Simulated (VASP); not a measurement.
# CaMg (P-6m2) in VASP: notebook

CaMg is run at these levels: PBEsol; tasks: single point.

Program: VASP 6.6.1. These are calculated values, not measurements. Logs are shortened: lines on timing, memory, paths and dates and some standing lists are left out, and cuts for length are marked.

### 1 The cell of the first run

Symmetry: P-6m2, No. 187, hexagonal system. Conventional cell: a = 3.644 Å, b = 3.644 Å, c = 5.436 Å, α = 90.00°, β = 90.00°, γ = 120.00°. Ca (site symmetry -6m2) has 6 Mg at 3.44 Å and 6 Ca at 3.64 Å within 4.5 Å. Within 4.5 Å of Mg (site symmetry -6m2) lie 6 Ca at 3.44 Å and 6 Mg at 3.64 Å.

### 2 Single point, PBEsol

File INCAR:

```
PREC = Accurate
ENCUT = 600
EDIFF = 1E-6
ISMEAR = 0
SIGMA = 0.15
LREAL = F
LASPH = T
NELM = 120
ALGO = Normal
ISIF = 2
LWAVE = F
LCHARG = F
GGA = PS
NBANDS = 13
GGA_COMPAT = F
```

File KPOINTS:

```
regular mesh
0
Gamma
  15 15 8
```

File POSCAR:

```
CaMg
1.0
    3.6444022102      0.0000000000      0.0000000000
   -1.8222011051      3.1561448956      0.0000000000
    0.0000000000      0.0000000000      5.4359000000
Ca Mg
1 1
Direct
    0.0000000000      0.0000000000      0.5000000000
    0.6666666667      0.3333333333      0.0000000000
```

Potentials or basis: VASP PAW PBE potentials, release 64 (Ca_sv, Mg).

Command:

```bash
$ cat potpaw_PBE.64/Ca_sv/POTCAR potpaw_PBE.64/Mg/POTCAR > POTCAR
$ mpirun -np 1 vasp_std > vasp.out
```

OUTCAR:

```text
PREC = Accurate
   ENCUT = 600
   EDIFF = 1E-6
   ISMEAR = 0
   LREAL = F
   LASPH = T
   NELM = 120
   ISIF = 2
   GGA = PS

 ion  position               nearest neighbor table
   1  0.000  0.000  0.500-
   2  0.667  0.333  0.000-

  LATTYP: Found a hexagonal cell.
 ALAT       =     3.6444022102
 C/A-ratio  =     1.4915752122

  Lattice vectors:

 A1 = (   3.6444022102,   0.0000000000,   0.0000000000)
 A2 = (  -1.8222011051,   3.1561448956,   0.0000000000)
 A3 = (   0.0000000000,   0.0000000000,   5.4359000000)

Analysis of symmetry for initial positions (statically):
=====================================================================
 Subroutine PRICEL returns:
 Original cell was already a primitive cell.

 Routine SETGRP: Setting up the symmetry group for a
 hexagonal supercell.

 Subroutine GETGRP returns: Found 12 space group operations
 (whereof 12 operations were pure point group operations)
 out of a pool of 24 trial point group operations.

The static configuration has the point symmetry D_3h.

Analysis of symmetry for dynamics (positions and initial velocities):
=====================================================================
 Subroutine PRICEL returns:
 Original cell was already a primitive cell.

 Routine SETGRP: Setting up the symmetry group for a
 hexagonal supercell.

 Subroutine GETGRP returns: Found 12 space group operations
 (whereof 12 operations were pure point group operations)
 out of a pool of 24 trial point group operations.

The dynamic configuration has the point symmetry D_3h.

 Subroutine INISYM returns: Found 12 space group operations
 (whereof 12 operations are pure point group operations),
 and found     1 'primitive' translations

----------------------------------------------------------------------------------------

                                     Primitive cell

  volume of cell :      62.5251

  direct lattice vectors                    reciprocal lattice vectors
     3.644402210  0.000000000  0.000000000     0.274393424  0.158421117  0.000000000
    -1.822201105  3.156144896  0.000000000     0.000000000  0.316842234  0.000000000
     0.000000000  0.000000000  5.435900000     0.000000000  0.000000000  0.183962177

  length of vectors
     3.644402210  3.644402210  5.435900000     0.316842234  0.316842234  0.183962177

  position of ions in fractional coordinates (direct lattice)
     0.000000000  0.000000000  0.500000000
     0.666666667  0.333333333  0.000000000
[... 86 lines left out ...]
   TEBEG  =    0.0;   TEEND  =   0.0 temperature during run
   PSTRESS=    0.0 pullay stress
   NELECT =      12.0000    total number of electrons
   NUPDOWN=      -1.0000    fix difference up-down
   EMIN   =  10.00;   EMAX   =-10.00  energy-range for DOS
   EFERMI =   0.00;   METHOD = LEGACY
   ISMEAR =     0;   SIGMA  =   0.15  broadening in eV -4-tet -1-fermi 0-gaus
   EFERMI_NEDOS =   21; number of points for ismear=-14 and -15
   IALGO  =     38    algorithm
   IMIX   =      4    mixing-type and parameters
     AMIX     =   0.40;   BMIX     =  1.00
     AMIX_MAG =   1.60;   BMIX_MAG =  1.00
  volume/ion in A,a.u.               =      31.26       210.97
  Fermi-wavevector in a.u.,A,eV,Ry     =   0.944315  1.784497 12.132741  0.891731
  Thomas-Fermi vector in A             =   2.072108
   LORBIT       =      0    0 simple, 1 ext, 2 COOP (PROOUT), +10 PAW based schemes
   GGA     = PS    functional components
   LHFCALC =     F    Hartree Fock is set to
   AEXX    =    0.0000 exact exchange contribution
   IVDW    =     0    specifies the selected vdW correction
   LEPSILON=     F    determine dielectric tensor
   LRPA    =     F    only Hartree local field effects (RPA)
 non-spin polarized calculation
 Gauss-broadening in eV      SIGMA  =   0.15
  energy-cutoff  :      600.00
  volume of cell :       62.53
 maximum number of plane-waves:      2116
 NGX is ok and might be reduce to    30
   NGX = 15   NGY = 15   NGZ = 21

 number of electron      12.0000000 magnetization

 Free energy of the ion-electron system (eV)
  ---------------------------------------------------
  ext. energy  EPLUGINS =         0.00000000
  ---------------------------------------------------
  free energy    TOTEN  =        -3.75348455 eV

  energy without entropy =       -3.73708333  energy(sigma->0) =       -3.74528394

 E-fermi :   2.2420     XC(G=0):  -8.2223

 val. band max:        2.2391305449   @ k =   0.3333   0.2667   0.5000
 cond. band min:       2.2438041497   @ k =   0.4000   0.1333   0.3750
 fundamental gap:      0.0046736049
 Fermi energy:         2.2419730812

 k-point     1 :       0.0000    0.0000    0.0000
  band No.  band energies     occupation
      1     -39.1645      2.00000
      2     -20.2636      2.00000
      3     -20.1494      2.00000
      4     -20.1494      2.00000
      5      -3.0479      2.00000
      6       1.5600      2.00000
      7       2.0488      1.93137
      8       4.9060      0.00000
      9       4.9060      0.00000
     10       6.2037      0.00000
     11       6.2037      0.00000
     12       7.2316      0.00000
     13      11.3057      0.00000
[... 354 lines left out ...]
  band No.  band energies     occupation
      1     -39.1384      2.00000
      2     -20.3482      2.00000
      3     -20.2517      2.00000
      4     -20.2262      2.00000
      5       0.8367      2.00000
      6       1.1820      2.00000
      7       2.8697      0.00000
      8       2.9335      0.00000
      9       4.3777      0.00000
     10       5.5071      0.00000
     11       5.8860      0.00000
     12       7.1472      0.00000
     13       7.2660      0.00000

 [... further k-points ...]

------------------------ aborting loop because EDIFF is reached ----------------------------------------

  FORCE on cell =-STRESS in cart. coord.  units (eV):
  Direction    XX          YY          ZZ          XY          YZ          ZX
  --------------------------------------------------------------------------------------
  -------------------------------------------------------------------------------------
  Total        0.1178761      0.1178761      0.3706927      0.0000000      0.0000000      0.0000000
  in kB        3.0205202      3.0205202      9.4988265      0.0000000      0.0000000      0.0000000
  external PRESSURE =       5.1799556 kB  Pullay stress =       0.0000000 kB

 VOLUME and BASIS-vectors are now :
 -----------------------------------------------------------------------------
  energy-cutoff  :      600.00
  volume of cell :       62.53
      direct lattice vectors                 reciprocal lattice vectors
     3.644402210  0.000000000  0.000000000     0.274393424  0.158421117  0.000000000
    -1.822201105  3.156144896  0.000000000     0.000000000  0.316842234  0.000000000
     0.000000000  0.000000000  5.435900000     0.000000000  0.000000000  0.183962177

 POSITION                                       TOTAL-FORCE (eV/Angst)
 -----------------------------------------------------------------------------------
      0.00000      0.00000      2.71795         0.000000     -0.000000      0.000000
      1.82220      1.05205      0.00000        -0.000000      0.000000      0.000000
 -----------------------------------------------------------------------------------
    total drift:                                0.000000     -0.000000     -0.000000

  FREE ENERGIE OF THE ION-ELECTRON SYSTEM (eV)
  ---------------------------------------------------
  free  energy   TOTEN  =        -3.7534845482 eV

  energy  without entropy=       -3.7370833305  energy(sigma->0) =       -3.74528394
```

OSZICAR:

```text
N       E                     dE             d eps       ncg     rms          rms(c)
DAV:   1     0.814065946618E+02    0.81407E+02   -0.60654E+03  3510   0.877E+02
DAV:   2     0.167793269681E+00   -0.81239E+02   -0.79891E+02  3995   0.225E+02
DAV:   3    -0.380958031285E+01   -0.39774E+01   -0.39417E+01  6611   0.394E+01
DAV:   4    -0.389538747393E+01   -0.85807E-01   -0.85699E-01  4148   0.508E+00
DAV:   5    -0.389724020002E+01   -0.18527E-02   -0.18525E-02  5312   0.620E-01    0.232E+00
DAV:   6    -0.376490342187E+01    0.13234E+00   -0.31761E-01  4306   0.235E+00    0.151E+00
DAV:   7    -0.375596940429E+01    0.89340E-02   -0.31581E-02  4690   0.108E+00    0.737E-01
DAV:   8    -0.375350748011E+01    0.24619E-02   -0.57129E-03  3981   0.792E-01    0.398E-02
DAV:   9    -0.375348096610E+01    0.26514E-04   -0.43053E-04  5627   0.116E-01    0.359E-02
DAV:  10    -0.375348671330E+01   -0.57472E-05   -0.32289E-05  4160   0.594E-02    0.101E-02
DAV:  11    -0.375348442175E+01    0.22915E-05   -0.35805E-06  4120   0.203E-02    0.421E-03
DAV:  12    -0.375348454822E+01   -0.12647E-06   -0.67676E-08  2330   0.209E-03
   1 F= -.37534845E+01 E0= -.37452839E+01  d E =-.164012E-01
```

stdout:

```text
POSCAR found type information on POSCAR CaMg
 POSCAR found :  2 types and       2 ions
 scaLAPACK will be used
 -----------------------------------------------------------------------------
|                                                                             |
|                                                                             |
|     You enforced a specific xc type in the INCAR file but a different       |
|     I HOPE YOU KNOW WHAT YOU ARE DOING!                                     |
|                                                                             |
 -----------------------------------------------------------------------------

 LDA part: xc-table for (Slater+PW92), standard interpolation
 POSCAR, INCAR and KPOINTS ok, starting setup
 FFT: planning ... GRIDC
 FFT: planning ... GRID_SOFT
 FFT: planning ... GRID
 WAVECAR not read
 entering main loop
```

It took 2.8 min on 1 thread of Intel Xeon 8259CL, shared host; peak memory 0.31 GiB.

What came out:

```
Free energy            : -3.7535 eV
Pressure               : 0.5 GPa
Band gap on the k mesh : zero (bands 6 and 7 overlap by 0.74 eV)
```

Stress tensor (GPa, compression positive):
```
0.30 0.00 0.00
0.00 0.30 0.00
0.00 0.00 0.95
```

Levels at points of the mesh, in eV from the Fermi level:
```csv
k point,band 2,band 3,band 4,band 5,band 6,band 7,band 8,band 9,band 10,band 11
"(0.00, 0.00, 0.00)",-22.51,-22.39,-22.39,-5.29,-0.68,-0.19,2.66,2.66,3.96,3.96
"(0.00, 0.00, 0.50)",-22.51,-22.39,-22.39,-4.29,-3.43,1.73,2.70,2.70,3.80,3.80
```

Caveat: the PAW data sets were made with another functional, which shifts forces and pressure a little.

[end of part 1 of 2]
